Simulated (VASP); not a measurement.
# AlN (P6_3mc) in VASP: single point with HSE06

Aim: the single point of AlN with HSE06.

Program: VASP 6.6.1. These are calculated values, not measurements. Logs are shortened: lines on timing, memory, paths and dates and some standing lists are left out, and cuts for length are marked.

**1. The cell of the first run**

The structure is hexagonal, space group P6_3mc (No. 186). The conventional cell has a = 3.113 Å, b = 3.113 Å, c = 4.981 Å, α = 90.00°, β = 90.00°, γ = 120.00°. Within 2.5 Å of Al (site symmetry 3m) lie 4 N at 1.89 Å. N (site symmetry 3m) has 4 Al at 1.89 Å within 2.5 Å.

**2. Single point, HSE06**

POSCAR

```
AlN
1.0
    3.1130000000      0.0000000000      0.0000000000
   -1.5565000000      2.6959370820      0.0000000000
    0.0000000000      0.0000000000      4.9810000000
Al N
2 2
Direct
    0.6666666667      0.3333333333      0.5000000000
    0.3333333333      0.6666666667      0.0000000000
    0.6666666667      0.3333333333      0.8800000000
    0.3333333333      0.6666666667      0.3800000000
```

INCAR.step1

```
  ALGO = Normal
  EDIFF = 1E-5
  ENCUT = 520
  GGA = PE
  ISIF = 2
  ISMEAR = -1
  LASPH = T
  LREAL = F
  LUSENCCL = F
  LWAVE = T
  NBANDS = 16
  NELM = 80
  PREC = Accurate
  SIGMA = 0.02
```

INCAR.step2

```
  ALGO = Normal
  EDIFF = 1E-6
  ENCUT = 520
  GGA = PE
  HFSCREEN = 0.2079
  ISIF = 2
  ISMEAR = -1
  ISTART = 1
  LASPH = T
  LCHARG = T
  LELF = T
  LHFCALC = T
  LREAL = F
  LUSENCCL = F
  LVHAR = T
  LWAVE = F
  NBANDS = 16
  NELM = 80
  PREC = Accurate
  PRECFOCK = Normal
  SIGMA = 0.02
```

KPOINTS

```
k-points
0
Gamma
  6 6 4
```

Potentials or basis: VASP PAW PBE potentials, release 64 (Al, N).

Command:

```console
$ cat potpaw_PBE.64/Al/POTCAR potpaw_PBE.64/N/POTCAR > POTCAR
$ cp INCAR.step1 INCAR
$ mpirun -np 1 vasp_std > vasp.out
$ cp INCAR.step2 INCAR
$ mpirun -np 1 vasp_std > vasp.out
```

OUTCAR:

```text
EDIFF = 1E-6
   ENCUT = 520
   GGA = PE
   HFSCREEN = 0.2079
   ISIF = 2
   ISMEAR = -1
   ISTART = 1
   LASPH = T
   LHFCALC = T
   LREAL = F
   NELM = 80
   PREC = Accurate
   PRECFOCK = Normal

 ion  position               nearest neighbor table
   1  0.667  0.333  0.500-   3 1.89   4 1.89   4 1.89   4 1.89   2 3.07   2 3.07   2 3.07   2 3.07
                             2 3.07   2 3.07
   2  0.333  0.667  0.000-   4 1.89   3 1.89   3 1.89   3 1.89   1 3.07   1 3.07   1 3.07   1 3.07
                             1 3.07   1 3.07
   3  0.667  0.333  0.880-   1 1.89   2 1.89   2 1.89   2 1.89
   4  0.333  0.667  0.380-   2 1.89   1 1.89   1 1.89   1 1.89

  LATTYP: Found a hexagonal cell.
 ALAT       =     3.1130000000
 C/A-ratio  =     1.6000642467

  Lattice vectors:

 A1 = (   3.1130000000,   0.0000000000,   0.0000000000)
 A2 = (  -1.5565000000,   2.6959370820,   0.0000000000)
 A3 = (   0.0000000000,   0.0000000000,   4.9810000000)

Analysis of symmetry for initial positions (statically):
=====================================================================
 Subroutine PRICEL returns:
 Original cell was already a primitive cell.

 Routine SETGRP: Setting up the symmetry group for a
 hexagonal supercell.

 Subroutine GETGRP returns: Found 12 space group operations
 (whereof  6 operations were pure point group operations)
 out of a pool of 24 trial point group operations.

The static configuration has the point symmetry C_3v.
 The point group associated with its full space group is C_6v.

Analysis of symmetry for dynamics (positions and initial velocities):
=====================================================================
 Subroutine PRICEL returns:
 Original cell was already a primitive cell.

 Routine SETGRP: Setting up the symmetry group for a
 hexagonal supercell.

 Subroutine GETGRP returns: Found 12 space group operations
 (whereof  6 operations were pure point group operations)
 out of a pool of 24 trial point group operations.

The dynamic configuration has the point symmetry C_3v.
 The point group associated with its full space group is C_6v.

 Subroutine INISYM returns: Found 12 space group operations
 (whereof  6 operations are pure point group operations),
 and found     1 'primitive' translations

----------------------------------------------------------------------------------------

                                     Primitive cell

  volume of cell :      41.8028

  direct lattice vectors                    reciprocal lattice vectors
     3.113000000  0.000000000  0.000000000     0.321233537  0.185464269 -0.000000000
    -1.556500000  2.695937082  0.000000000     0.000000000  0.370928538  0.000000000
     0.000000000  0.000000000  4.981000000     0.000000000 -0.000000000  0.200762899

  length of vectors
     3.113000000  3.113000000  4.981000000     0.370928538  0.370928538  0.200762899

  position of ions in fractional coordinates (direct lattice)
     0.666666667  0.333333333  0.500000000
     0.333333333  0.666666667  0.000000000
     0.666666667  0.333333333  0.880000000
     0.333333333  0.666666667  0.380000000

  ion indices of the primitive-cell ions
   primitive index   ion index
                 1           1
                 2           2
                 3           3
                 4           4

----------------------------------------------------------------------------------------

 KPOINTS: k-points

Automatic generation of k-mesh.
 Grid dimensions read from file:
 generate k-points for:    6    6    4

 Generating k-lattice:

  Cartesian coordinates                     Fractional coordinates (reciprocal lattice)
     0.053538923  0.030910711 -0.000000000     0.166666667  0.000000000  0.000000000
     0.000000000  0.061821423  0.000000000     0.000000000  0.166666667  0.000000000
     0.000000000 -0.000000000  0.050190725     0.000000000  0.000000000  0.250000000

  Length of vectors
     0.061821423  0.061821423  0.050190725

  Shift w.r.t. Gamma in fractional coordinates (k-lattice)
     0.000000000  0.000000000  0.000000000

 Subroutine IBZKPT returns following result:
 ===========================================

 Found     21 irreducible k-points:

 Following reciprocal coordinates:
            Coordinates               Weight
  0.000000  0.000000  0.000000      1.000000
  0.166667  0.000000  0.000000      6.000000
  0.333333  0.000000  0.000000      6.000000
  0.500000  0.000000  0.000000      3.000000
  0.166667  0.166667  0.000000      6.000000
  0.333333  0.166667  0.000000     12.000000
[... 13 lines left out ...]
  0.333333  0.166667  0.500000     12.000000
  0.333333  0.333333  0.500000      2.000000
   k-points           NKPTS =     21   k-points in BZ     NKDIM =    144   number of bands    NBANDS=     16
   number of dos      NEDOS =    301   number of ions     NIONS =      4
   total plane-waves  NPLWV =  23040
   dimension x,y,z NGX =    24 NGY =   24 NGZ =   40
   dimension x,y,z NGXF=    48 NGYF=   48 NGZF=   80
   ions per type =               2   2
   NGX,Y,Z   is equivalent  to a cutoff of  12.82, 12.82, 13.35 a.u.
   NGXF,Y,Z  is equivalent  to a cutoff of  25.63, 25.63, 26.70 a.u.
 SYSTEM =  unknown system
   PREC   = accura    normal or accurate (medium, high low for compatibility)
   ISTART =      1    job   : 0-new  1-cont  2-samecut
   ICHARG =      0    charge: 1-file 2-atom 10-const
   ISPIN  =      1    spin polarized calculation?
   LNONCOLLINEAR =      F non collinear calculations
   LSORBIT =      F    spin-orbit coupling
   LASPH  =      T    aspherical Exc in radial PAW
   ENCUT  =  520.0 eV  38.22 Ry    6.18 a.u.   5.79  5.79  9.26*2*pi/ulx,y,z
   NELM   =     80;   NELMIN=  2; NELMDL=  0     # of ELM steps
   EDIFF  = 0.1E-05   stopping-criterion for ELM
   LREAL  =      F    real-space projection
   EDIFFG = 0.1E-04   stopping-criterion for IOM
   NSW    =      0    number of steps for IOM
   IBRION =     -1    ionic relax: 0-MD 1-quasi-New 2-CG
   NFREE  =      0    steps in history (QN), initial steepest desc. (CG)
   ISIF   =      2    stress and relaxation
   ISYM   =      3    0-nonsym 1-usesym 2-fastsym
   POTIM  = 0.5000    time-step for ionic-motion
   TEBEG  =    0.0;   TEEND  =   0.0 temperature during run
   PSTRESS=    0.0 pullay stress
   NELECT =      16.0000    total number of electrons
   NUPDOWN=      -1.0000    fix difference up-down
   EMIN   =  10.00;   EMAX   =-10.00  energy-range for DOS
   EFERMI =   0.00;   METHOD = LEGACY
   ISMEAR =    -1;   SIGMA  =   0.02  broadening in eV -4-tet -1-fermi 0-gaus
   EFERMI_NEDOS =   21; number of points for ismear=-14 and -15
   IALGO  =     38    algorithm
   IMIX   =      1    mixing-type and parameters
     AMIX     =   0.40;   BMIX     =  1.00
     AMIX_MAG =   1.60;   BMIX_MAG =  1.00
  volume/ion in A,a.u.               =      10.45        70.52
  Fermi-wavevector in a.u.,A,eV,Ry     =   1.188629  2.246183 19.222843  1.412839
  Thomas-Fermi vector in A             =   2.324754
   LORBIT       =      0    0 simple, 1 ext, 2 COOP (PROOUT), +10 PAW based schemes
   GGA     = PE    functional components
   LHFCALC =     T    Hartree Fock is set to
   PRECFOCK=normal    Normal, Fast or Accurate (Low or Medium for compatibility)
   ENCUT4O =  -1.0   cutoff for four orbital integrals eV
   NKREDX  =     1    reduce k-point grid by
   NKREDY  =     1    reduce k-point grid by
   NKREDZ  =     1    reduce k-point grid by
   AEXX    =    0.2500 exact exchange contribution
   HFSCREEN=    0.2079 screening length (either q_TF or 0.3 A-1)
   HFSCREENC=   0.2079 screening length for correlation (either q_TF or 0.3 A-1)
   ENCUTFOCK=  -1.0 apply spherical cutoff to Coloumb kernel
   IVDW    =     0    specifies the selected vdW correction
   LEPSILON=     F    determine dielectric tensor
   LRPA    =     F    only Hartree local field effects (RPA)
 non-spin polarized calculation
  energy-cutoff  :      520.00
  volume of cell :       41.80
 maximum number of plane-waves:      1152
 NGX is ok and might be reduce to    24
  NGX = 18; NGY = 18; NGZ = 28

 number of electron      15.9999997 magnetization

 Free energy of the ion-electron system (eV)
  ---------------------------------------------------
  ext. energy  EPLUGINS =         0.00000000
  ---------------------------------------------------
  free energy    TOTEN  =       -34.89204552 eV

  energy without entropy =      -34.89204552  energy(sigma->0) =      -34.89204552

 E-fermi :   5.7011     XC(G=0):  -8.9929

 val. band max:        5.2101427257   @ k =   0.0000   0.0000   0.0000
 cond. band min:      10.7830209274   @ k =   0.0000   0.0000   0.0000
 fundamental gap:      5.5728782018
 Fermi energy:         5.7010521599

 k-point     1 :       0.0000    0.0000    0.0000
  band No.  band energies     occupation
      1     -11.4597      2.00000
      2      -9.1698      2.00000
      3      -1.2729      2.00000
      4       4.2903      2.00000
      5       4.2903      2.00000
      6       5.0168      2.00000
[... 8 lines left out ...]
     15      20.1185      0.00000
     16      20.1185      0.00000

 k-point     2 :       0.1667    0.0000    0.0000
  band No.  band energies     occupation
      1     -11.0890      2.00000
      2      -8.9702      2.00000
      3      -0.8185      2.00000
      4       2.7766      2.00000
      5       3.6518      2.00000
      6       3.8628      2.00000
[... 8 lines left out ...]
     15      19.3717      0.00000
     16      19.7095      0.00000

 k-point     3 :       0.3333    0.0000    0.0000
  band No.  band energies     occupation
      1     -10.1341      2.00000
      2      -8.6176      2.00000
      3       0.3571      2.00000
      4       0.4388      2.00000
      5       1.6464      2.00000
      6       3.2146      2.00000
[... 8 lines left out ...]
     15      19.1467      0.00000
     16      21.5362      0.00000
[... 305 lines left out ...]
 k-point    20 :       0.3333    0.1667    0.5000
  band No.  band energies     occupation
      1      -8.9893      2.00000
      2      -8.9893      2.00000
      3      -0.3568      2.00000
      4      -0.3568      2.00000
      5       2.3978      2.00000
      6       2.3978      2.00000
[... 8 lines left out ...]
     15      20.5200      0.00000
     16      20.5200      0.00000

 k-point    21 :       0.3333    0.3333    0.5000
  band No.  band energies     occupation
      1      -8.7518      2.00000
      2      -8.7518      2.00000
      3      -0.0187      2.00000
      4      -0.0187      2.00000
      5       1.0772      2.00000
      6       1.0772      2.00000
[... 8 lines left out ...]
     15      20.7652      0.00000
     16      20.7652      0.00000

------------------------ aborting loop because EDIFF is reached ----------------------------------------

  FORCE on cell =-STRESS in cart. coord.  units (eV):
  Direction    XX          YY          ZZ          XY          YZ          ZX
  --------------------------------------------------------------------------------------
  -------------------------------------------------------------------------------------
  Total       -0.5901519     -0.5901519     -0.1682742      0.0000000      0.0000000     -0.0000000
  in kB      -22.6187687    -22.6187687     -6.4494501      0.0000000      0.0000000     -0.0000000
  external PRESSURE =     -17.2289958 kB  Pullay stress =       0.0000000 kB

 VOLUME and BASIS-vectors are now :
 -----------------------------------------------------------------------------
  energy-cutoff  :      520.00
  volume of cell :       41.80
      direct lattice vectors                 reciprocal lattice vectors
     3.113000000  0.000000000  0.000000000     0.321233537  0.185464269 -0.000000000
    -1.556500000  2.695937082  0.000000000     0.000000000  0.370928538  0.000000000
     0.000000000  0.000000000  4.981000000     0.000000000 -0.000000000  0.200762899

 POSITION                                       TOTAL-FORCE (eV/Angst)
 -----------------------------------------------------------------------------------
      1.55650      0.89865      2.49050        -0.000000     -0.000000     -0.128055
     -0.00000      1.79729      0.00000        -0.000000     -0.000000     -0.128055
      1.55650      0.89865      4.38328        -0.000000     -0.000000      0.128055
     -0.00000      1.79729      1.89278         0.000000      0.000000      0.128055
 -----------------------------------------------------------------------------------
    total drift:                               -0.000000     -0.000000      0.000223

  FREE ENERGIE OF THE ION-ELECTRON SYSTEM (eV)
  ---------------------------------------------------
  free  energy   TOTEN  =       -34.8920455178 eV

  energy  without entropy=      -34.8920455178  energy(sigma->0) =      -34.89204552
```

Wall time 13 min (1 × NVIDIA H100 80GB with 1 thread of AMD EPYC 7R13 (Zen 3), shared host); peak memory 1.2 GiB.

Results:

| Quantity | Value |
| --- | --- |
| Free energy | -34.8920 eV |
| Pressure | -1.7 GPa |
| Largest force | 0.128 eV/Å |
| Band gap on the k mesh | 5.57 eV |

Forces on the atoms (eV/Å):
```
Al   0.000  0.000 -0.128
Al   0.000  0.000 -0.128
N    0.000  0.000  0.128
N    0.000  0.000  0.128
```

Levels at points of the mesh, in eV from the valence-band top:
```tsv
k point	band 5	band 6	band 7	band 8	band 9	band 10	band 11	band 12
(0.00, 0.00, 0.00)	-0.92	-0.19	-0.19	0.00	5.57	8.12	12.46	12.78
(0.50, 0.00, 0.00)	-3.62	-2.27	-1.89	-0.73	7.18	7.18	9.74	12.10
(0.00, 0.00, 0.50)	-0.57	-0.57	-0.57	-0.57	7.94	7.94	12.01	12.01
(0.50, 0.00, 0.50)	-1.58	-1.58	-1.47	-1.47	6.66	6.66	10.82	10.82
```

Caveat: the PAW data sets were made with another functional, which shifts forces and pressure a little.
